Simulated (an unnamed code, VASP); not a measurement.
**K2S in two plane-wave programs**

Wanted: the spread between two codes on one cell, functional and k mesh.

Program: the unnamed code. Level of theory: plane waves, with VASP 6.6.1 beside it; single point at PBEsol. Results are calculated unless marked as measured.

**1. Starting point**

The structure is cubic, space group Fm-3m (No. 225). Conventional cell: a = 7.391 Å, b = 7.391 Å, c = 7.391 Å, α = 90.00°, β = 90.00°, γ = 90.00°. Nearest to K lie 4 S at 3.20 Å. S has 8 K at 3.20 Å nearest. Farther neighbours and most contacts between anions are not listed.

Structure file:

```cif
data_structure
_symmetry_space_group_name_H-M 'Fm-3m'
_symmetry_Int_Tables_number 225
_cell_length_a 7.3910
_cell_length_b 7.3910
_cell_length_c 7.3910
_cell_angle_alpha 90.000
_cell_angle_beta 90.000
_cell_angle_gamma 90.000
_cell_volume 403.75
loop_
_atom_site_label
_atom_site_type_symbol
_atom_site_symmetry_multiplicity
_atom_site_Wyckoff_symbol
_atom_site_fract_x
_atom_site_fract_y
_atom_site_fract_z
_atom_site_occupancy
K1 K 8 c 0.25000 0.25000 0.75000 1
S1 S 4 a 0.00000 0.00000 0.00000 1
```

**2. The unnamed code: single point, PBEsol**

The unnamed code runs on its default PAW (the set named soft_2) files.

With cell and atoms fixed, the geometry can't cause a difference; cores, projectors, grids and the points listed under the comparison can.

input.yaml reads:

```yaml
crystal:
  lattice:
    - [0.0, 3.6955, 3.6955]
    - [3.6955, 0.0, 3.6955]
    - [3.6955, 3.6955, 0.0]
  atoms:
    - { symbol: K, position: [0.75, 0.75, 0.75] }
    - { symbol: K, position: [0.25, 0.25, 0.25] }
    - { symbol: S, position: [0.0, 0.0, 0.0] }
hamiltonian:
  xc: pbesol
  pseudopotentials: { kind: paw }
kpoints:
  mp_grid: { grid: [6, 6, 6] }
scf:
  occupations: { method: gaussian, width: 0.05 }
  n_extra_bands: 4
output:
  forces: true
  stress: true
  eigenvalues: true
```

Launch:

```
dft run input.yaml --threads 2 --pin off --max-ram 4608MiB --backend cpu --events-out ev --progress --plain --runs-dir out
```

Numbers of over 12 decimals in the logs are rounded to 6 here.

The program printed:

```text
scf.n_extra_bands = 4 over 12 filled bands (N_el = 24.0): the run solves 16 bands
Engine: dft, x86_64-unknown-linux-gnu
Pseudopotentials: kind: paw
Pseudopotential: K, paw, valence charge 9, recommended cutoff 420 eV (normal), K.paw
Pseudopotential: S, paw, valence charge 6, recommended cutoff 420 eV (normal), S.paw
Functional definition: PBEsol
  exchange = pbesol_x
  correlation = pbesol_c
Crystal: 3 atoms, lattice volume = 100.937 Å³
Basis set: ecut = 420 eV, 1989 PW (Γ), exchange–correlation on 72×72×72 points (8 copies of the dense FFT grid, shifted against one another)
Bands: 16, of which v1, the nominal top of the filled ones, is band 12 counted from 1 (11 counted from 0)
Symmetry: 48 space group operations
Space group: Fm-3m (ITA 225), of the structure as read, at distance tolerance 4.7e-5 Å
k-points: 16 of 216
Non-local potential: K, projectors of the file, l = 0: 3, l = 1: 2, l = 2: 2
Non-local potential: S, projectors of the file, l = 0: 2, l = 1: 2, l = 2: 2
PAW form: soft (Blöchl's): semilocal exchange-correlation on the pseudo side does not see the compensation charge
PAW frozen core: K, regenerated for the run's functional, and the local potential with it (the file was generated under x = pbe(κ = 0.804, μ = 0.219515), c = pbe(β = 0.066725))
PAW frozen core: S, regenerated for the run's functional, and the local potential with it (the file was generated under x = pbe(κ = 0.804, μ = 0.219515), c = pbe(β = 0.066725))
PAW one-centre angular grid: K, 110 points (default); XC on 64 Gauss nodes
PAW one-centre angular grid: S, 110 points (default); XC on 64 Gauss nodes
Initial density: superposition of atomic densities (neutral atoms: chi_scale 0, normalization atom), corrected by the library's trained network
Initial wavefunctions: pseudopotential atomic-orbital guess
Functional: x = pbesol(κ = 0.804, μ = 0.123457), c = pbesol(β = 0.046)
SCF iter   1: F=—  HF=-3920.190492 eV  |F-HF|=—  |Δ(HF+E_count)|=         —  Δρ=2.71e-3  dr2=1.08e-2  ethr=1.77e-3  ⟨swp⟩=5.6  Hψ=1371  notcnv=0
preconditioner: auto → none  [insulator: Δε(μ)=2.244 eV  Ē_g=13.875 eV  σ=0.050 eV  W_gap=1.00  n_scr=14 (ndim 8)  ℏωp=16.5 eV  f_vac=0.137  D(μ)=0.00/eV (n_scr^D=0)  ε∞_Penn≈2.4]
SCF iter   2: F=—  HF=-3920.186114 eV  |F-HF|=—  |Δ(HF+E_count)|=   4.38e-3  Δρ=9.24e-4  dr2=7.12e-4  ethr=4.51e-5  ⟨swp⟩=2.1  Hψ=540  notcnv=0
SCF iter   3: F=—  HF=-3920.185952 eV  |F-HF|=—  |Δ(HF+E_count)|=   1.62e-4  Δρ=4.31e-4  dr2=1.26e-4  ethr=2.97e-6  ⟨swp⟩=2.1  Hψ=326  notcnv=0
SCF iter   4: F=—  HF=-3920.185949 eV  |F-HF|=—  |Δ(HF+E_count)|=   3.62e-6  Δρ=1.82e-4  dr2=1.96e-5  ethr=5.24e-7  ⟨swp⟩=2.0  Hψ=298  notcnv=0
SCF iter   5: F=—  HF=-3920.185937 eV  |F-HF|=—  |Δ(HF+E_count)|=   1.16e-5  Δρ=3.22e-5  dr2=6.58e-7  ethr=8.18e-8  ⟨swp⟩=2.2  Hψ=344  notcnv=0
SCF iter   6: F=-3920.185938 eV  HF=-3920.185938 eV  |F-HF|=2.05e-9  |Δ(HF+E_count)|=   3.20e-7  Δρ=3.06e-6  dr2=1.01e-8  ethr=4.17e-10  ⟨swp⟩=6.3  Hψ=1353  notcnv=0
SCF 1 converged in 6 iterations: F = -3920.185938 eV  dr2 = 1.01e-8
  greatest PAW one-centre occupation: 0.987 electrons in one spin orbital (limit 2), on the K atom at site 1 (counted from 0), in its partial waves of l = 0
SCF converged after 6 iterations
Free energy (F): -3920.185938 eV
Harris-Foulkes:  -3920.185938 eV  (|F-HF|=2.05e-9)
Internal energy: -3920.185938 eV  (E = F + TS)
E sigma→0 (E₀):  -3920.185938 eV
Fermi energy:    3.694140 eV
--- Per-component energies (eV) ---
  E_band       = -226.266004
  E_kinetic    = 614.682833
  E_local      = -1371.342531  (includes V_loc(G=0)·N_el)
  E_nonlocal   = 55.664589
  E_hartree    = 477.031797
  E_xc         = -363.703469
  E_vxc        = -415.554979  (∫ρ·V_xc dr)
  E_paw        = -2107.767549  (= ΣΔE_a)
  E_vpaw       = -63.781092  (= ΣTr[D̂ρ^β])
  E_aug_tail   = -0.000005  (compensation charges beyond the density's cutoff)
  E_ewald      = -1225.029321
  E_core_change = 0.277720  (= ΣΔE_core)
  E_smearing   = -0.000000  (= −TS)
  E_closure    = 0.000000  (closes the sum)
  Σ components = -3920.185938   (vs F -3920.185938, Δ=0.00e0)
--- Forces (eV/Å), atoms counted from 1 ---
  atom   1  K      0.00000000     0.00000000    -0.00000000
  atom   2  K      0.00000000     0.00000000    -0.00000000
  atom   3  S     -0.00000000     0.00000000     0.00000000
  max |Σ_I F_I| component: 3.70e-17 eV/Å
--- Stress (GPa, compression-positive) ---
       -0.421828      -0.000000       0.000000
        0.000000      -0.421828      -0.000000
        0.000000       0.000000      -0.421828
  P = ⅓ Tr σ = -0.4218 GPa (-4.218 kbar)
--- Band table (eV; the first three rows and the last of 16) ---
  k-point 0: bands = [... 8 lower, -7.0486, 2.3401, 2.3401, 2.3401, 4.8402, 7.9607, 7.9607, 10.0069]
  k-point 1: bands = [... 8 lower, -6.9918, 2.1583, 2.3735, 2.3735, 5.3961, 8.0030, 8.0030, 9.4291]
  k-point 2: bands = [... 8 lower, -6.8858, 1.9595, 2.4409, 2.4409, 6.4194, 8.1707, 8.1707, 8.4255]
  k-point 15: bands = [... 8 lower, -6.7875, 1.9629, 2.3462, 2.5340, 6.1189, 8.0045, 8.6039, 9.4198]
```

The job ended after 0.6 s (2 threads of Intel Xeon Platinum 8488C (Sapphire Rapids), shared host; peak memory 0.39 GiB).

The column dr2 measures how far the density is from self-consistency, as an energy; F and HF (Harris–Foulkes) agree once it is small.

The run ends at a pressure of -0.42 GPa.

**3. VASP: single point, PBEsol**

The same cell, functional, mesh and smearing now go to VASP, with its own data sets and cutoff.

Lines of VASP's logs that name or quote its potential files are left out.

INCAR reads:

```
SYSTEM = K2S
PREC = Accurate
ENCUT = 400
EDIFF = 1E-05
NELM = 100
ISMEAR = 0
SIGMA = 0.05
LREAL = .FALSE.
ALGO = Normal
GGA = PS
NBANDS = 18
LORBIT = 11
LWAVE = .FALSE.
LCHARG = .FALSE.
KPAR = 4
```

POSCAR reads:

```
K2S
1.0
    0.0000000000      3.6955000000      3.6955000000
    3.6955000000      0.0000000000      3.6955000000
    3.6955000000      3.6955000000      0.0000000000
K S
2 1
Direct
    0.7500000000      0.7500000000      0.7500000000
    0.2500000000      0.2500000000      0.2500000000
    0.0000000000      0.0000000000      0.0000000000
```

KPOINTS reads:

```
Automatic mesh
0
Gamma
6 6 6
0 0 0
```

The projector-augmented-wave data sets are K_sv and S (PBE family, release 64).

Launch:

```
mpirun -np 4 vasp_std
```

The program printed:

```text
[banner, memory and clock lines left out]
running    4 mpi-ranks, on    1 nodes
 distrk:  each k-point on    1 cores,    4 groups
 distr:  one band on    1 cores,    1 groups

 POSCAR found type information on POSCAR K S
 POSCAR found :  2 types and       3 ions
|                                                                             |
|               ----> ADVICE to this user running VASP <----                  |
|                                                                             |
|     You enforced a specific xc type in the INCAR file but a different       |
|     [... a line on the potential file left out ...]
|     I HOPE YOU KNOW WHAT YOU ARE DOING!                                     |
|                                                                             |

 LDA part: xc-table for (Slater+PW92), standard interpolation
 POSCAR, INCAR and KPOINTS ok, starting setup
 FFT: planning ... GRIDC
 FFT: planning ... GRID_SOFT
 FFT: planning ... GRID
 WAVECAR not read
 entering main loop
       N       E                     dE             d eps       ncg     rms          rms(c)
DAV:   1     0.130019795507E+03    0.13002E+03   -0.98512E+03   576   0.949E+02
DAV:   2    -0.993696078471E+00   -0.13101E+03   -0.12911E+03   658   0.285E+02
DAV:   3    -0.109908890206E+02   -0.99972E+01   -0.99700E+01  1090   0.591E+01
DAV:   4    -0.111917563489E+02   -0.20087E+00   -0.20080E+00   800   0.795E+00
DAV:   5    -0.112001754016E+02   -0.84191E-02   -0.84185E-02   942   0.111E+00    0.517E+00
DAV:   6    -0.993526441061E+01    0.12649E+01   -0.36156E+00   752   0.774E+00    0.474E+00
DAV:   7    -0.985553071665E+01    0.79734E-01   -0.90426E-01   742   0.328E+00    0.343E+00
DAV:   8    -0.987564454998E+01   -0.20114E-01   -0.29138E-01   642   0.217E+00    0.113E+00
DAV:   9    -0.985777754002E+01    0.17867E-01   -0.98881E-02   658   0.959E-01    0.514E-01
DAV:  10    -0.986232695331E+01   -0.45494E-02   -0.93145E-03   618   0.417E-01    0.168E-01
DAV:  11    -0.986174296991E+01    0.58398E-03   -0.41715E-03   788   0.204E-01    0.123E-01
DAV:  12    -0.986195692550E+01   -0.21396E-03   -0.13729E-03   636   0.116E-01    0.926E-02
DAV:  13    -0.986194273450E+01    0.14191E-04   -0.48837E-04   598   0.703E-02    0.190E-02
DAV:  14    -0.986194376891E+01   -0.10344E-05   -0.13308E-05   654   0.182E-02
   1 F= -.98619438E+01 E0= -.98619438E+01  d E =-.300750E-11
```

Parts of OUTCAR (step 3):

```text
ion  position               nearest neighbor table
   1  0.750  0.750  0.750-   3 3.20   3 3.20   3 3.20   3 3.20   2 3.70   2 3.70   2 3.70   2 3.70
                             2 3.70   2 3.70
   2  0.250  0.250  0.250-   3 3.20   3 3.20   3 3.20   3 3.20   1 3.70   1 3.70   1 3.70   1 3.70
                             1 3.70   1 3.70
   3  0.000  0.000  0.000-   1 3.20   2 3.20   1 3.20   1 3.20   1 3.20   2 3.20   2 3.20   2 3.20

  LATTYP: Found a face centered cubic cell.
 ALAT       =     7.3910000000

 Subroutine GETGRP returns: Found 48 space group operations
 (whereof 48 operations were pure point group operations)

The static configuration has the point symmetry O_h .

 Found     16 irreducible k-points:

   k-points           NKPTS =     16   k-points in BZ     NKDIM =     16   number of bands    NBANDS=     18

   dimension x,y,z NGX =    36 NGY =   36 NGZ =   36
   dimension x,y,z NGXF=    72 NGYF=   72 NGZF=   72

   ENCUT  =  400.0 eV  29.40 Ry    5.42 a.u.   8.52  8.52  8.52*2*pi/ulx,y,z

   NELECT =      24.0000    total number of electrons

 k-points in reciprocal lattice and weights: Automatic mesh
   0.00000000  0.00000000  0.00000000       0.005
   0.16666667  0.00000000  0.00000000       0.037
   0.33333333  0.00000000  0.00000000       0.037
   0.50000000  0.00000000  0.00000000       0.019
   0.16666667  0.16666667  0.00000000       0.028
   0.33333333  0.16666667  0.00000000       0.111
   0.50000000  0.16666667  0.00000000       0.111
  -0.33333333  0.16666667  0.00000000       0.111
  -0.16666667  0.16666667  0.00000000       0.056
[...]
-0.33333333  0.33333333  0.16666667       0.111
  -0.33333333  0.50000000  0.16666667       0.056

 average (electrostatic) potential at core
       1 -36.5904       2 -36.5904       3 -89.0821

 E-fermi :  -0.2089

 k-point     1 :       0.0000    0.0000    0.0000
  band No.  band energies     occupation
    ...
      8     -12.8667      2.00000
      9     -10.0261      2.00000
     10      -0.6357      2.00000
     11      -0.6357      2.00000
     12      -0.6357      2.00000
     13       1.8615      0.00000
     14       4.9842      0.00000
     15       4.9842      0.00000
     16       7.0403      0.00000
     17       7.0403      0.00000
    ...

 k-point     2 :       0.1667    0.0000    0.0000
  band No.  band energies     occupation
    ...
      8     -12.8854      2.00000
      9      -9.9690      2.00000
     10      -0.8185      2.00000
     11      -0.6024      2.00000
     12      -0.6024      2.00000
     13       2.4183      0.00000
     14       5.0272      0.00000
     15       5.0272      0.00000
     16       6.4570      0.00000
     17       7.1870      0.00000
    ...

 k-point     3 :       0.3333    0.0000    0.0000
  band No.  band energies     occupation
    ...
      8     -12.9350      2.00000
      9      -9.8625      2.00000
     10      -1.0187      2.00000
     11      -0.5353      2.00000
     12      -0.5353      2.00000
     13       3.4425      0.00000
     14       5.1967      0.00000
     15       5.1967      0.00000
     16       5.4502      0.00000
     17       7.0497      0.00000
    ...

  Total       -0.2287672     -0.2287672     -0.2287672      0.0000000      0.0000000     -0.0000000
  in kB       -3.6312388     -3.6312388     -3.6312388      0.0000000      0.0000000     -0.0000000
  external PRESSURE =      -3.6312388 kB  Pullay stress =       0.0000000 kB

  energy-cutoff  :      400.00
  volume of cell :      100.94
      direct lattice vectors                 reciprocal lattice vectors
     0.000000000  3.695500000  3.695500000    -0.135299689  0.135299689  0.135299689
     3.695500000  0.000000000  3.695500000     0.135299689 -0.135299689  0.135299689
     3.695500000  3.695500000  0.000000000     0.135299689  0.135299689 -0.135299689

 POSITION                                       TOTAL-FORCE (eV/Angst)
 -----------------------------------------------------------------------------------
      5.54325      5.54325      5.54325        -0.000000      0.000000     -0.000000
      1.84775      1.84775      1.84775         0.000000      0.000000      0.000000
      0.00000      0.00000      0.00000        -0.000000     -0.000000      0.000000
 -----------------------------------------------------------------------------------
    total drift:                                0.000000      0.000000      0.000000

  FREE ENERGIE OF THE ION-ELECTRON SYSTEM (eV)
  ---------------------------------------------------
  free  energy   TOTEN  =        -9.8619437689 eV

  energy  without entropy=       -9.8619437689  energy(sigma->0) =       -9.86194377

 total charge
# of ion       s       p       d       tot
------------------------------------------
    1        1.965   5.562   0.036   7.563
    2        1.965   5.562   0.036   7.563
    3        1.310   2.376   0.000   3.686
--------------------------------------------------
tot          5.241  13.500   0.071  18.812

[... 3 further parts left out ...]
```

The run ends at a pressure of -0.36 GPa.

**4. Side by side**

Known differences besides the potentials themselves: the cutoff is 420 eV in the unnamed code and 400 eV in VASP; the unnamed code makes its cores anew for this functional, VASP keeps those of its PBE data sets; VASP leaves aspherical gradient terms in its spheres out (LASPH is not set), the unnamed code keeps them. Total energies have different zeros and are not compared.

Compared:

```csv
quantity,unnamed code,VASP,difference
pressure (GPa),-0.42,-0.36,-0.06
gap on the k mesh (eV),2.294,2.292,+0.002
```

A gap on the mesh is an upper bound, since the band edges may lie between its points.

**5. Results**

```
difference in gap on the k mesh (single point, PBEsol) : 0.0016 eV
```

The difference in gap on the k mesh is 0.0016 eV (single point, PBEsol), within the 0.08 eV picked in this series as the mark of a large difference. Such differences can come from data sets, numerical settings and the points named under the comparisons, not from the functional's error against experiment.

[Lines on the potential files, build, host, timing and source positions are cut from VASP's logs without a mark.]

[Logs are printed without paths, hosts, clocks, repeated set-up lines and the standing remarks that a program may print on its own settings, such as how far it seeks lower states.]

[Hosts, paths, dates, database ids (printed as entryN), source tags and the programs' standing remarks are cut or masked in the printed files.]
